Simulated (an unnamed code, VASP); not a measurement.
## BaWO4 in two plane-wave programs

Aim: how closely do two programs agree when they are given the same cell, functional and k mesh? The structure shown is the end of the VASP relaxation below.

Calculated with the unnamed code; plane waves, with VASP 6.6.1 beside it; single point at PBEsol and band structure at PBEsol.

## Step 1: Set-up

Symmetry: I4_1/a, No. 88, tetragonal system. The conventional cell has a = 5.667 Å, b = 5.667 Å, c = 12.739 Å, α = 90.00°, β = 90.00°, γ = 90.00°. Nearest to Ba lie 8 O at 2.75 to 2.80 Å. Nearest to W lie 4 O at 1.80 Å. Nearest to O lie 1 W at 1.80 Å and 2 Ba at 2.75 to 2.80 Å. Farther neighbours and most contacts between anions are not listed.

## Step 2: VASP: relaxation, PBEsol

This run makes the geometry at which the two programs are then compared.

Lines of VASP's logs that name or quote its potential files are left out.

Input file INCAR:

```
SYSTEM = BaWO4
PREC = Accurate
ENCUT = 520
EDIFF = 1E-06
NELM = 100
ISMEAR = 0
SIGMA = 0.02
LREAL = .FALSE.
ALGO = Normal
GGA = PS
NBANDS = 52
LORBIT = 11
LWAVE = .FALSE.
LCHARG = .FALSE.
KPAR = 8
IBRION = 2
NSW = 40
ISIF = 2
EDIFFG = -0.005
```

Input file POSCAR:

```
BaWO4
1.0
   -2.8333660000      2.8333660000      6.3692670000
    2.8333660000     -2.8333660000      6.3692670000
    2.8333660000      2.8333660000     -6.3692670000
Ba W O
2 2 8
Direct
    0.2500000000      0.7500000000      0.5000000000
    0.5000000000      0.5000000000      0.0000000000
    0.7500000000      0.2500000000      0.5000000000
    0.0000000000      0.0000000000      0.0000000000
    0.1521450000      0.0468920000      0.3562400000
    0.6906520000      0.7959050000      0.6437600000
    0.0593480000      0.4540950000      0.8562400000
    0.5459050000      0.4021450000      0.6052530000
    0.2040950000      0.8478550000      0.8947470000
    0.9531080000      0.3093480000      0.1052530000
    0.7968920000      0.9406520000      0.3947470000
    0.5978550000      0.2031080000      0.1437600000
```

Input file KPOINTS:

```
Automatic mesh
0
Gamma
8 8 8
0 0 0
```

Potentials, in the order of the species: Ba_sv, W and O (PBE family, release 64).

Started as:

```console
$ mpirun -np 8 vasp_std
```

Numbers of over 12 decimals in the logs are rounded to 6 here.

What it wrote:

```text
[banner, memory and clock lines left out]
running    8 mpi-ranks, on    1 nodes
 distrk:  each k-point on    1 cores,    8 groups
 distr:  one band on    1 cores,    1 groups

 POSCAR found type information on POSCAR BaW O
 POSCAR found :  3 types and      12 ions
|                                                                             |
|           W    W    AA    RRRRR   N    N  II  N    N   GGGG   !!!           |
|           W    W   A  A   R    R  NN   N  II  NN   N  G    G  !!!           |
|           W    W  A    A  R    R  N N  N  II  N N  N  G       !!!           |
|           W WW W  AAAAAA  RRRRR   N  N N  II  N  N N  G  GGG   !            |
|           WW  WW  A    A  R   R   N   NN  II  N   NN  G    G                |
|           W    W  A    A  R    R  N    N  II  N    N   GGGG   !!!           |
|                                                                             |
|     For optimal performance we recommend to set                             |
|       NCORE = 2 up to number-of-cores-per-socket                            |
|     NCORE specifies how many cores store one orbital (NPAR=cpu/NCORE).      |
|     This setting can greatly improve the performance of VASP for DFT.       |
|     The default, NCORE=1 might be grossly inefficient on modern             |
|     multi-core architectures or massively parallel machines. Do your        |
|     Unfortunately you need to use the default for GW and RPA                |
|     calculations (for HF NCORE is supported but not extensively tested      |
|     yet).                                                                   |
|                                                                             |

|                                                                             |
|               ----> ADVICE to this user running VASP <----                  |
|                                                                             |
|     You enforced a specific xc type in the INCAR file but a different       |
|     [... a line on the potential file left out ...]
|     I HOPE YOU KNOW WHAT YOU ARE DOING!                                     |
|                                                                             |

 LDA part: xc-table for (Slater+PW92), standard interpolation
 POSCAR, INCAR and KPOINTS ok, starting setup
 FFT: planning ... GRIDC
 FFT: planning ... GRID_SOFT
 FFT: planning ... GRID
 WAVECAR not read
 entering main loop
       N       E                     dE             d eps       ncg     rms          rms(c)
DAV:   1     0.534038196347E+03    0.53404E+03   -0.40271E+04  8280   0.142E+03
DAV:   2    -0.817651720757E+02   -0.61580E+03   -0.59377E+03 11256   0.334E+02
DAV:   3    -0.124517988041E+03   -0.42753E+02   -0.42456E+02  9924   0.943E+01
DAV:   4    -0.125734290849E+03   -0.12163E+01   -0.12143E+01 12576   0.151E+01
DAV:   5    -0.125748879272E+03   -0.14588E-01   -0.14581E-01 10392   0.158E+00    0.805E+01
DAV:   6    -0.106333616516E+03    0.19415E+02   -0.12531E+02 11008   0.424E+01    0.208E+01
DAV:   7    -0.105588906896E+03    0.74471E+00   -0.23888E+01 10724   0.209E+01    0.265E+01
DAV:   8    -0.105105883959E+03    0.48302E+00   -0.28937E+00 11128   0.844E+00    0.100E+01
DAV:   9    -0.104974298366E+03    0.13159E+00   -0.41892E-01 10692   0.315E+00    0.625E-01
DAV:  10    -0.104975300494E+03   -0.10021E-02   -0.24609E-02 10784   0.598E-01    0.656E-01
DAV:  11    -0.104973761191E+03    0.15393E-02   -0.96351E-03  9852   0.453E-01    0.291E-01
DAV:  12    -0.104974154550E+03   -0.39336E-03   -0.11596E-03 10192   0.156E-01    0.330E-02
DAV:  13    -0.104974179220E+03   -0.24670E-04   -0.95728E-05 10152   0.504E-02    0.851E-02
DAV:  14    -0.104974184401E+03   -0.51808E-05   -0.19736E-05 11008   0.203E-02    0.431E-02
DAV:  15    -0.104974184566E+03   -0.16504E-06   -0.49198E-06  8436   0.103E-02
   1 F= -.10497418E+03 E0= -.10497418E+03  d E =-.104974E+03
 curvature:   0.00 expect dE= 0.000E+00 dE for cont linesearch  0.000E+00
 trial: gam= 0.00000 g(F)=  0.162E-01 g(S)=  0.000E+00 ort = 0.000E+00 (trialstep = 0.100E+01)
 search vector abs. value=  0.162E-01
 bond charge predicted
       N       E                     dE             d eps       ncg     rms          rms(c)
DAV:   1    -0.104967393716E+03    0.67907E-02   -0.43068E+00  8160   0.992E+00    0.652E-01
DAV:   2    -0.104971839316E+03   -0.44456E-02   -0.93869E-02  9976   0.162E+00    0.180E+00
DAV:   3    -0.104972087763E+03   -0.24845E-03   -0.13032E-03 10448   0.142E-01    0.187E+00
DAV:   4    -0.104972642686E+03   -0.55492E-03   -0.92937E-04 11176   0.161E-01    0.120E+00
DAV:   5    -0.104971537800E+03    0.11049E-02   -0.21935E-03 10256   0.198E-01    0.157E-01
DAV:   6    -0.104971260370E+03    0.27743E-03   -0.31566E-04 10272   0.810E-02    0.122E-01
DAV:   7    -0.104971685151E+03   -0.42478E-03   -0.26668E-04  9880   0.774E-02    0.192E-01
DAV:   8    -0.104971006367E+03    0.67878E-03   -0.84870E-04  9852   0.141E-01    0.735E-02
DAV:   9    -0.104970918429E+03    0.87938E-04   -0.49874E-04 10888   0.903E-02    0.344E-02
DAV:  10    -0.104970920047E+03   -0.16186E-05   -0.35373E-05 10196   0.269E-02    0.369E-02
DAV:  11    -0.104970918791E+03    0.12562E-05   -0.21214E-06  7672   0.611E-03    0.299E-02
DAV:  12    -0.104970917936E+03    0.85538E-06   -0.29848E-06  6964   0.730E-03
   2 F= -.10497092E+03 E0= -.10497092E+03  d E =0.326663E-02
 trial-energy change:    0.003267  1 .order    0.003054   -0.016190    0.022298
 step:   0.4126(harm=  0.4207)  dis= 0.00305  next Energy=  -104.977510 (dE=-0.333E-02)
 bond charge predicted
       N       E                     dE             d eps       ncg     rms          rms(c)
DAV:   1    -0.104976213329E+03   -0.52945E-02   -0.14859E+00  8112   0.583E+00    0.378E-01
DAV:   2    -0.104977858769E+03   -0.16454E-02   -0.32339E-02  9984   0.954E-01    0.107E+00
DAV:   3    -0.104977963033E+03   -0.10426E-03   -0.53027E-04 10480   0.872E-02    0.111E+00
DAV:   4    -0.104978392517E+03   -0.42948E-03   -0.56545E-04 11096   0.110E-01    0.910E-01
DAV:   5    -0.104978004800E+03    0.38772E-03   -0.45384E-04 10104   0.914E-02    0.165E-01
DAV:   6    -0.104977716036E+03    0.28876E-03   -0.37351E-04  9984   0.805E-02    0.105E-01
DAV:   7    -0.104977819675E+03   -0.10364E-03   -0.53544E-05  9648   0.352E-02    0.130E-01
DAV:   8    -0.104977695840E+03    0.12383E-03   -0.48306E-05  9856   0.309E-02    0.966E-02
DAV:   9    -0.104977558889E+03    0.13695E-03   -0.17365E-04  9952   0.550E-02    0.631E-02
DAV:  10    -0.104977519539E+03    0.39350E-04   -0.64605E-05 11776   0.325E-02    0.365E-02
DAV:  11    -0.104977511441E+03    0.80983E-05   -0.46918E-06  9224   0.950E-03    0.245E-02
DAV:  12    -0.104977499285E+03    0.12156E-04   -0.24314E-05  9928   0.207E-02    0.100E-02
DAV:  13    -0.104977498938E+03    0.34717E-06   -0.43209E-06  8928   0.829E-03
   3 F= -.10497750E+03 E0= -.10497750E+03  d E =-.331437E-02
 curvature:  -0.21 expect dE=-0.145E-05 dE for cont linesearch -0.322E-07
 trial: gam=-0.00265 g(F)=  0.689E-05 g(S)=  0.000E+00 ort = 0.498E-04 (trialstep = 0.883E+00)
 search vector abs. value=  0.674E-05
 reached required accuracy - stopping structural energy minimisation
```

OUTCAR, selected parts (step 2):

```text
ion  position               nearest neighbor table
   1  0.250  0.750  0.500-   5 2.76   6 2.76   9 2.76  10 2.76  12 2.80   8 2.80  11 2.80   7 2.80
                             3 4.01   3 4.01   3 4.01   3 4.01   2 4.26   2 4.26   2 4.26   2 4.26
   2  0.500  0.500  0.000-   7 2.76   8 2.76  11 2.76  12 2.76  10 2.80   6 2.80   9 2.80   5 2.80
                             4 4.01   4 4.01   4 4.01   4 4.01   1 4.26   1 4.26   1 4.26   1 4.26
   3  0.750  0.250  0.500-   7 1.79  11 1.79  12 1.79   8 1.79   1 4.01   1 4.01   1 4.01   1 4.01

  LATTYP: Found a body centered tetragonal cell.
 ALAT       =     5.6667320000
 C/A-ratio  =     2.2479506707

 Subroutine GETGRP returns: Found  8 space group operations
 (whereof  4 operations were pure point group operations)

The static configuration has the point symmetry S_4 .
 The point group associated with its full space group is C_4h.

 Found     78 irreducible k-points:

   k-points           NKPTS =     78   k-points in BZ     NKDIM =     78   number of bands    NBANDS=     52

   dimension x,y,z NGX =    56 NGY =   56 NGZ =   56
   dimension x,y,z NGXF=   112 NGYF=  112 NGZF=  112

   ENCUT  =  520.0 eV  38.22 Ry    6.18 a.u.  13.99 13.99 13.99*2*pi/ulx,y,z

   NELECT =      80.0000    total number of electrons

 k-points in reciprocal lattice and weights: Automatic mesh
   0.00000000  0.00000000  0.00000000       0.002
   0.12500000  0.00000000  0.00000000       0.016
   0.25000000  0.00000000  0.00000000       0.016
   0.37500000  0.00000000  0.00000000       0.016
   0.50000000  0.00000000  0.00000000       0.008
   0.12500000  0.12500000  0.00000000       0.016
   0.25000000  0.12500000  0.00000000       0.016
  -0.25000000 -0.12500000  0.37500000       0.016
   0.37500000  0.12500000  0.00000000       0.016
[...]
-0.37500000 -0.37500000  0.37500000       0.004
   0.50000000  0.50000000  0.50000000       0.002

 average (electrostatic) potential at core
       1 -36.3350       2 -36.3350       3 -44.6465       4 -44.6465       5 -73.2086
       6 -73.2086       7 -73.2086       8 -73.2086       9 -73.2086      10 -73.2086
      11 -73.2086      12 -73.2086

 E-fermi :   0.0925

 k-point     1 :       0.0000    0.0000    0.0000
  band No.  band energies     occupation
    ...
     36      -0.5337      2.00000
     37      -0.5337      2.00000
     38      -0.2927      2.00000
     39      -0.0543      2.00000
     40      -0.0543      2.00000
     41       4.5287      0.00000
     42       4.7582      0.00000
     43       4.9647      0.00000
     44       5.1071      0.00000
     45       5.2941      0.00000
    ...

 k-point     2 :       0.1250    0.0000    0.0000
  band No.  band energies     occupation
    ...
     36      -0.5702      2.00000
     37      -0.5299      2.00000
     38      -0.2974      2.00000
     39      -0.0955      2.00000
     40      -0.0737      2.00000
     41       4.5685      0.00000
     42       4.7615      0.00000
     43       4.9721      0.00000
     44       5.1129      0.00000
     45       5.4421      0.00000
    ...

 k-point     3 :       0.2500    0.0000    0.0000
  band No.  band energies     occupation
    ...
     36      -0.6015      2.00000
     37      -0.5377      2.00000
     38      -0.3417      2.00000
     39      -0.1886      2.00000
     40      -0.1093      2.00000
     41       4.6644      0.00000
     42       4.8131      0.00000
     43       4.9395      0.00000
     44       5.1062      0.00000
     45       5.8505      0.00000
    ...

  Total       -1.5951750     -1.5951750     -1.4759139     -0.0000000     -0.0000000      0.0000000
  in kB      -12.4958012    -12.4958012    -11.5615694     -0.0000001     -0.0000000      0.0000000
  external PRESSURE =     -12.1843906 kB  Pullay stress =       0.0000000 kB

  energy-cutoff  :      520.00
  volume of cell :      204.53
      direct lattice vectors                 reciprocal lattice vectors
    -2.833366000  2.833366000  6.369267000     0.000000000  0.176468554  0.078501969
     2.833366000 -2.833366000  6.369267000     0.176468554  0.000000000  0.078501969
     2.833366000  2.833366000 -6.369267000     0.176468554  0.176468554  0.000000000

 POSITION                                       TOTAL-FORCE (eV/Angst)
 -----------------------------------------------------------------------------------
      2.83337      0.00000      3.18463        -0.000000      0.000000     -0.000000
      0.00000      0.00000      6.36927        -0.000000      0.000000     -0.000000
      0.00000      2.83337      3.18463        -0.000000      0.000000     -0.000000
      0.00000      0.00000     -0.00000        -0.000000      0.000000     -0.000000
      0.71259      1.31063     -1.00355        -0.003603      0.002128     -0.000579
      2.12077      1.52274      5.36572         0.003603     -0.002128     -0.000579
      3.54596      1.31063     -2.18108        -0.003603      0.002128      0.000579
      1.31063      2.12077      2.18108         0.002128      0.003603     -0.000579
      4.35610      0.71259      1.00355        -0.002128     -0.003603      0.000579
     -1.52274      2.12077      7.37282         0.002128      0.003603      0.000579
      1.52274      0.71259      8.55035        -0.002128     -0.003603     -0.000579
     -0.71259      1.52274      4.18818         0.003603     -0.002128      0.000579
 -----------------------------------------------------------------------------------
    total drift:                                0.000000      0.000000     -0.000000

  FREE ENERGIE OF THE ION-ELECTRON SYSTEM (eV)
  ---------------------------------------------------
  free  energy   TOTEN  =      -104.9774989376 eV

  energy  without entropy=     -104.9774989376  energy(sigma->0) =     -104.97749894

 reached required accuracy - stopping structural energy minimisation

 total charge
# of ion       s       p       d       tot
------------------------------------------
    1        1.993   5.627   0.229   7.849
    2        1.993   5.627   0.229   7.849
    3        0.786   0.999   4.567   6.352
    4        0.786   0.999   4.567   6.352
    5        1.571   3.429   0.000   4.999
    6        1.571   3.429   0.000   4.999
    7        1.571   3.429   0.000   4.999
    8        1.571   3.429   0.000   4.999
    9        1.571   3.429   0.000   4.999
   10        1.571   3.429   0.000   4.999
   11        1.571   3.429   0.000   4.999
   12        1.571   3.429   0.000   4.999
--------------------------------------------------
tot         18.124  40.681   9.592  68.397

[... 3 further parts left out ...]
```

CONTCAR:

```
BaWO4
   1.00000000000000
    -2.8333659999999998    2.8333659999999998    6.3692669999999998
     2.8333659999999998   -2.8333659999999998    6.3692669999999998
     2.8333659999999998    2.8333659999999998   -6.3692669999999998
  Ba              W               O
     2     2     8
Direct
     0.2500000000000000    0.7500000000000000    0.5000000000000000
     0.5000000000000000    0.5000000000000000    0.0000000000000000
     0.7500000000000000    0.2500000000000000    0.5000000000000000
     0.0000000000000000    0.0000000000000000    0.0000000000000000
     0.1525038919563799    0.0469695470253049    0.3570347743171728
     0.6899347727081321    0.7954691176392071    0.6429652256828273
     0.0600652272918679    0.4545308823607929    0.8570347743171728
     0.5454691176392071    0.4025038919563798    0.6055343449310749
     0.2045308823607929    0.8474961080436202    0.8944656550689251
     0.9530304529746951    0.3100652272918679    0.1055343449310750
     0.7969695470253049    0.9399347727081321    0.3944656550689250
     0.5974961080436202    0.2030304529746951    0.1429652256828272
```

This run has no spin polarisation, although W can carry a moment. Harder data sets than Ba_sv exist (the GW ones), and pressures, volumes and forces can shift noticeably with them. The data set W keeps the semicore shell frozen, which is cheaper and a little less accurate.

(Part 1 of 3 ends here.)

[Lines on the potential files, build, host, timing and source positions are cut from VASP's logs without a mark.]

[Logs are printed without paths, hosts, clocks, repeated set-up lines and the standing remarks that a program may print on its own settings, such as how far it seeks lower states.]

[Hosts, paths, dates, database ids (printed as entryN), source tags and the programs' standing remarks are cut or masked in the printed files.]
